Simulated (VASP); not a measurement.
# NaPdO3 (Pm-3m) in VASP: a series of runs, part 2 of 2

VASP 6.6.1.

### 3 Single point, r2SCAN

POSCAR reads:

```
NaPdO3
1.0
    3.9911490000      0.0000000000      0.0000000000
    0.0000000000      3.9911490000      0.0000000000
    0.0000000000      0.0000000000      3.9911490000
Na Pd O
1 1 3
Direct
    0.0000000000      0.0000000000      0.0000000000
    0.5000000000      0.5000000000      0.5000000000
    0.5000000000      0.5000000000      0.0000000000
    0.5000000000      0.0000000000      0.5000000000
    0.0000000000      0.5000000000      0.5000000000
```

INCAR.step1 reads:

```
SYSTEM = NaPdO3
  ALGO = Normal
  EDIFF = 1E-4
  ENCUT = 520
  GGA = PE
  ISMEAR = -1
  LASPH = .TRUE.
  LCHARG = .FALSE.
  LREAL = .FALSE.
  LWAVE = .TRUE.
  NBANDS = 26
  NELM = 80
  PREC = Accurate
  SIGMA = 0.02
```

INCAR.step2 reads:

```
SYSTEM = NaPdO3
  ALGO = Normal
  EDIFF = 1E-7
  ENCUT = 520
  ISIF = 2
  ISMEAR = -1
  ISTART = 1
  LASPH = .TRUE.
  LCHARG = .FALSE.
  LMIXTAU = .TRUE.
  LREAL = .FALSE.
  LWAVE = .FALSE.
  METAGGA = R2SCAN
  NBANDS = 26
  NELM = 80
  PREC = Accurate
  SIGMA = 0.02
```

KPOINTS reads:

```
k-points
0
G
  3 3 3
  0 0 0
```

Potentials or basis: VASP PAW PBE potentials, release 64 (Na_pv, Pd, O).

Launch:

```bash
$ cat potpaw_PBE.64/Na_pv/POTCAR potpaw_PBE.64/Pd/POTCAR potpaw_PBE.64/O/POTCAR > POTCAR
$ cp INCAR.step1 INCAR
$ mpirun -np 1 vasp_std > vasp.out
$ cp INCAR.step2 INCAR
$ mpirun -np 1 vasp_std > vasp.out
```

OUTCAR:

```text
SYSTEM = NaPdO3
   EDIFF = 1E-7
   ENCUT = 520
   ISIF = 2
   ISMEAR = -1
   ISTART = 1
   LASPH = .TRUE.
   LREAL = .FALSE.
   METAGGA = R2SCAN
   NELM = 80
   PREC = Accurate

 ion  position               nearest neighbor table
   1  0.000  0.000  0.000-
   2  0.500  0.500  0.500-   3 2.00   4 2.00   5 2.00   3 2.00   4 2.00   5 2.00
   3  0.500  0.500  0.000-   2 2.00   2 2.00
   4  0.500  0.000  0.500-   2 2.00   2 2.00
   5  0.000  0.500  0.500-   2 2.00   2 2.00

  LATTYP: Found a simple cubic cell.
 ALAT       =     3.9911490000

  Lattice vectors:

 A1 = (   3.9911490000,   0.0000000000,   0.0000000000)
 A2 = (   0.0000000000,   3.9911490000,   0.0000000000)
 A3 = (   0.0000000000,   0.0000000000,   3.9911490000)

Analysis of symmetry for initial positions (statically):
=====================================================================
 Subroutine PRICEL returns:
 Original cell was already a primitive cell.

 Routine SETGRP: Setting up the symmetry group for a
 simple cubic supercell.

 Subroutine GETGRP returns: Found 48 space group operations
 (whereof 48 operations were pure point group operations)
 out of a pool of 48 trial point group operations.

The static configuration has the point symmetry O_h .

Analysis of symmetry for dynamics (positions and initial velocities):
=====================================================================
 Subroutine PRICEL returns:
 Original cell was already a primitive cell.

 Routine SETGRP: Setting up the symmetry group for a
 simple cubic supercell.

 Subroutine GETGRP returns: Found 48 space group operations
 (whereof 48 operations were pure point group operations)
 out of a pool of 48 trial point group operations.

The dynamic configuration has the point symmetry O_h .

 Subroutine INISYM returns: Found 48 space group operations
 (whereof 48 operations are pure point group operations),
 and found     1 'primitive' translations

[... 98 lines left out ...]
     AMIX     =   0.40;   BMIX     =  1.00
     AMIX_MAG =   1.60;   BMIX_MAG =  1.00
  volume/ion in A,a.u.               =      12.72        85.81
  Fermi-wavevector in a.u.,A,eV,Ry     =   1.341733  2.535509 24.493869  1.800249
  Thomas-Fermi vector in A             =   2.469943
   LORBIT       =      0    0 simple, 1 ext, 2 COOP (PROOUT), +10 PAW based schemes
   METAGGA = R2SCAN    functional components
   LHFCALC =     F    Hartree Fock is set to
   AEXX    =    0.0000 exact exchange contribution
   IVDW    =     0    specifies the selected vdW correction
   LEPSILON=     F    determine dielectric tensor
   LRPA    =     F    only Hartree local field effects (RPA)
 non-spin polarized calculation
  energy-cutoff  :      520.00
  volume of cell :       63.58
 maximum number of plane-waves:      1743
 NGX is ok and might be reduce to    30
   NGX = 15   NGY = 15   NGZ = 15

 number of electron      34.9999964 magnetization

 Free energy of the ion-electron system (eV)
  ---------------------------------------------------
  ext. energy  EPLUGINS =         0.00000000
  ---------------------------------------------------
  free energy    TOTEN  =       -46.09208808 eV

  energy without entropy =      -46.05771039  energy(sigma->0) =      -46.07489924

 E-fermi :   1.5659     XC(G=0): -10.8167

 val. band max:        1.5573000386   @ k =   0.3333   0.3333   0.0000
 cond. band min:       1.5732341441   @ k =   0.3333   0.0000   0.0000
 fundamental gap:      0.0159341055
 Fermi energy:         1.5659179492

 k-point     1 :       0.0000    0.0000    0.0000
  band No.  band energies     occupation
      1     -20.5948      2.00000
      2     -20.5948      2.00000
      3     -20.5948      2.00000
      4     -16.9774      2.00000
      5     -16.0934      2.00000
      6     -16.0934      2.00000
[... 105 lines left out ...]
     25      16.1872      0.00000
     26      16.2128      0.00000

------------------------ aborting loop because EDIFF is reached ----------------------------------------

  FORCE on cell =-STRESS in cart. coord.  units (eV):
  Direction    XX          YY          ZZ          XY          YZ          ZX
  --------------------------------------------------------------------------------------
  -------------------------------------------------------------------------------------
  Total       -3.0344369     -3.0344369     -3.0344369      0.0000000      0.0000000     -0.0000000
  in kB      -76.4706649    -76.4706649    -76.4706649      0.0000000      0.0000000     -0.0000000
  external PRESSURE =     -76.4706649 kB  Pullay stress =       0.0000000 kB

 VOLUME and BASIS-vectors are now :
 -----------------------------------------------------------------------------
  energy-cutoff  :      520.00
  volume of cell :       63.58
      direct lattice vectors                 reciprocal lattice vectors
     3.991149000  0.000000000  0.000000000     0.250554414  0.000000000  0.000000000
     0.000000000  3.991149000  0.000000000     0.000000000  0.250554414  0.000000000
     0.000000000  0.000000000  3.991149000     0.000000000  0.000000000  0.250554414

 POSITION                                       TOTAL-FORCE (eV/Angst)
 -----------------------------------------------------------------------------------
      0.00000      0.00000      0.00000         0.000000      0.000000      0.000000
      1.99557      1.99557      1.99557         0.000000      0.000000      0.000000
      1.99557      1.99557      0.00000         0.000000      0.000000      0.000000
      1.99557      0.00000      1.99557         0.000000      0.000000      0.000000
      0.00000      1.99557      1.99557         0.000000      0.000000      0.000000
 -----------------------------------------------------------------------------------
    total drift:                                0.000000      0.000000     -0.000000

  FREE ENERGIE OF THE ION-ELECTRON SYSTEM (eV)
  ---------------------------------------------------
  free  energy   TOTEN  =       -46.0920880803 eV

  energy  without entropy=      -46.0577103947  energy(sigma->0) =      -46.07489924
```

OSZICAR.step1:

```text
N       E                     dE             d eps       ncg     rms          rms(c)
DAV:   1     0.307693456904E+03    0.30769E+03   -0.17770E+04   216   0.142E+03
DAV:   2    -0.602633158180E+01   -0.31372E+03   -0.29306E+03   234   0.382E+02
DAV:   3    -0.323719429430E+02   -0.26346E+02   -0.25912E+02   254   0.112E+02
DAV:   4    -0.328732581395E+02   -0.50132E+00   -0.50007E+00   254   0.167E+01
DAV:   5    -0.328826588545E+02   -0.94007E-02   -0.93998E-02   242   0.221E+00    0.304E+01
DAV:   6    -0.314790900247E+02    0.14036E+01   -0.51346E+01   240   0.626E+01    0.488E+01
DAV:   7    -0.229617484150E+02    0.85173E+01   -0.12824E+01   220   0.342E+01    0.110E+01
DAV:   8    -0.231654408598E+02   -0.20369E+00   -0.57968E+00   230   0.121E+01    0.549E+00
DAV:   9    -0.235593833962E+02   -0.39394E+00   -0.46727E+00   228   0.149E+01    0.973E+00
DAV:  10    -0.228107566493E+02    0.74863E+00   -0.41934E-01   236   0.828E+00    0.752E-01
DAV:  11    -0.228238510767E+02   -0.13094E-01   -0.15905E-01   240   0.233E+00    0.177E+00
DAV:  12    -0.228232129376E+02    0.63814E-03   -0.29471E-01   222   0.212E+00    0.257E+00
DAV:  13    -0.228101805912E+02    0.13032E-01   -0.15348E-01   226   0.804E-01    0.530E-01
DAV:  14    -0.228069497258E+02    0.32309E-02   -0.58031E-03   206   0.241E-01    0.690E-01
DAV:  15    -0.228056376060E+02    0.13121E-02   -0.17642E-04   222   0.161E-01    0.103E-01
DAV:  16    -0.228053673496E+02    0.27026E-03   -0.38686E-05   144   0.693E-02    0.219E-01
DAV:  17    -0.228052545197E+02    0.11283E-03   -0.15816E-05   110   0.455E-02    0.341E-02
DAV:  18    -0.228052313603E+02    0.23159E-04   -0.69463E-06   110   0.256E-02
   1 F= -.22805231E+02 E0= -.22783229E+02  d E =-.440053E-01
```

It took 79 s on 1 thread of Intel Xeon 8259CL, shared host; peak memory 0.18 GiB.

What came out:

```
Free energy            : -46.0921 eV
Pressure               : -7.6 GPa
Band gap on the k mesh : zero (an odd number of electrons rules out a gap without spin polarisation)
```

Caveat: the k points lie up to 0.52 Å⁻¹ apart, too coarse for converged energies and pressures of a metal; the PAW data sets were made with another functional, which shifts forces and pressure a little; an odd number of electrons without spin polarisation forces a metal; a magnetic or distorted state may lie lower.

### 4 Single point, r2SCAN

POSCAR is that of step 3.

INCAR.step1 reads:

```
SYSTEM = NaPdO3
PREC = Accurate
ENCUT = 520
ISMEAR = -1
SIGMA = 0.02
LREAL = .False.
LASPH = .True.
NELM = 80
NBANDS = 26
GGA = PE
ALGO = Normal
EDIFF = 1E-4
LWAVE = .True.
LCHARG = .False.
```

INCAR.step2 reads:

```
SYSTEM = NaPdO3
PREC = Accurate
ENCUT = 520
EDIFF = 1E-6
ISMEAR = -1
SIGMA = 0.02
LREAL = .False.
LASPH = .True.
NELM = 80
ALGO = Normal
ISIF = 2
LWAVE = .False.
LCHARG = .False.
METAGGA = R2SCAN
LMIXTAU = .True.
NBANDS = 26
ISTART = 1
```

KPOINTS reads:

```
regular mesh
0
Gamma
  4 4 4
  0 0 0
```

Launch:

```bash
$ cat potpaw_PBE.64/Na_pv/POTCAR potpaw_PBE.64/Pd/POTCAR potpaw_PBE.64/O/POTCAR > POTCAR
$ cp INCAR.step1 INCAR
$ mpirun -np 1 vasp_std > vasp.out
$ cp INCAR.step2 INCAR
$ mpirun -np 1 vasp_std > vasp.out
```

Run time: 2.2 min. Hardware: 1 thread of Intel Xeon 8259CL, shared host; peak memory 0.18 GiB.

Results (log left out):

```yaml
Free_energy: -46.4923 eV
Pressure: -7.3 GPa
Band_gap_on_the_k_mesh: zero (an odd number of electrons rules out a gap without spin polarisation)
```

Levels at points of the mesh, in eV from the Fermi level:
| k point | band 13 | band 14 | band 15 | band 16 | band 17 | band 18 | band 19 | band 20 | band 21 | band 22 |
| --- | --- | --- | --- | --- | --- | --- | --- | --- | --- | --- |
| (0.00, 0.00, 0.00) | -1.54 | -1.54 | -1.08 | -1.08 | -1.08 | -0.93 | -0.93 | -0.93 | 5.80 | 11.80 |
| (0.50, 0.00, 0.00) | -2.40 | -1.54 | -1.38 | -0.98 | -0.98 | 0.12 | 0.12 | 2.11 | 8.82 | 9.26 |
| (0.50, 0.50, 0.00) | -1.81 | -1.81 | -0.14 | -0.08 | 0.12 | 0.12 | 0.25 | 4.67 | 10.17 | 10.92 |
| (0.50, 0.50, 0.50) | -0.12 | -0.12 | -0.12 | -0.01 | -0.01 | -0.01 | 4.67 | 4.67 | 8.92 | 12.23 |

Caveat: the k points lie up to 0.39 Å⁻¹ apart, too coarse for converged energies and pressures of a metal; the PAW data sets were made with another functional, which shifts forces and pressure a little; an odd number of electrons without spin polarisation forces a metal; a magnetic or distorted state may lie lower.

### 5 Single point, r2SCAN

POSCAR is that of step 4.

Changes to INCAR.step1 since step 4:

```diff
@@ -7,3 +7,3 @@
 LASPH = .True.
-NELM = 80
+NELM = 100
 NBANDS = 26
```

Changes to INCAR.step2 since step 4:

```diff
@@ -8,3 +8,3 @@
 LASPH = .True.
-NELM = 80
+NELM = 100
 ALGO = Normal
```

KPOINTS reads:

```
Automatic mesh
0
Gamma
  6 6 6
  0 0 0
```

Launch:

```bash
$ cat potpaw_PBE.64/Na_pv/POTCAR potpaw_PBE.64/Pd/POTCAR potpaw_PBE.64/O/POTCAR > POTCAR
$ cp INCAR.step1 INCAR
$ mpirun -np 1 vasp_std > vasp.out
$ cp INCAR.step2 INCAR
$ mpirun -np 1 vasp_std > vasp.out
```

Run time: 3.5 min. Hardware: 1 thread of Intel Xeon 8259CL, shared host; peak memory 0.19 GiB.

The run converged. Its results:

```
Free energy            : -46.4940 eV
Pressure               : -8.2 GPa
Band gap on the k mesh : zero (an odd number of electrons rules out a gap without spin polarisation)
```

Levels at points of the mesh, in eV from the Fermi level:
```
           k point  band 14  band 15  band 16  band 17  band 18  band 19  band 20  band 21
(0.00, 0.00, 0.00)    -1.54    -0.99    -0.99    -0.99    -0.86    -0.86    -0.86     5.90
(0.50, 0.00, 0.00)    -1.54    -1.29    -0.90    -0.90     0.17     0.17     2.13     8.92
(0.50, 0.50, 0.00)    -1.73    -0.05    -0.05     0.18     0.18     0.27     4.69    10.27
(0.50, 0.50, 0.50)    -0.04    -0.04     0.03     0.03     0.03     4.69     4.69     9.03
```

Caveat: the cell stands under tension; the PAW data sets were made with another functional, which shifts forces and pressure a little; an odd number of electrons without spin polarisation forces a metal; a magnetic or distorted state may lie lower.

### 6 The runs side by side

```csv
k mesh,gap on the mesh (eV),pressure (GPa)
2 × 2 × 2,none,-6.1
3 × 3 × 3,none,-7.6
4 × 4 × 4,none,-7.3
6 × 6 × 6,none,-8.2
```

Alike in all rows: task single point; level r2SCAN; potentials or basis VASP PAW PBE potentials, release 64 (Na_pv, Pd, O); no spin polarisation; cell as given; cutoff (eV) 520; smearing fermi-dirac 0.02 eV.

Caveats: some runs use coarse meshes; the PAW data sets were made with another functional, which shifts forces and pressure a little; an odd number of electrons without spin polarisation forces a metal; a magnetic or distorted state may lie lower; the cell stands under tension (at least some runs).

Absolute energies hang on the potentials; compare differences alone.
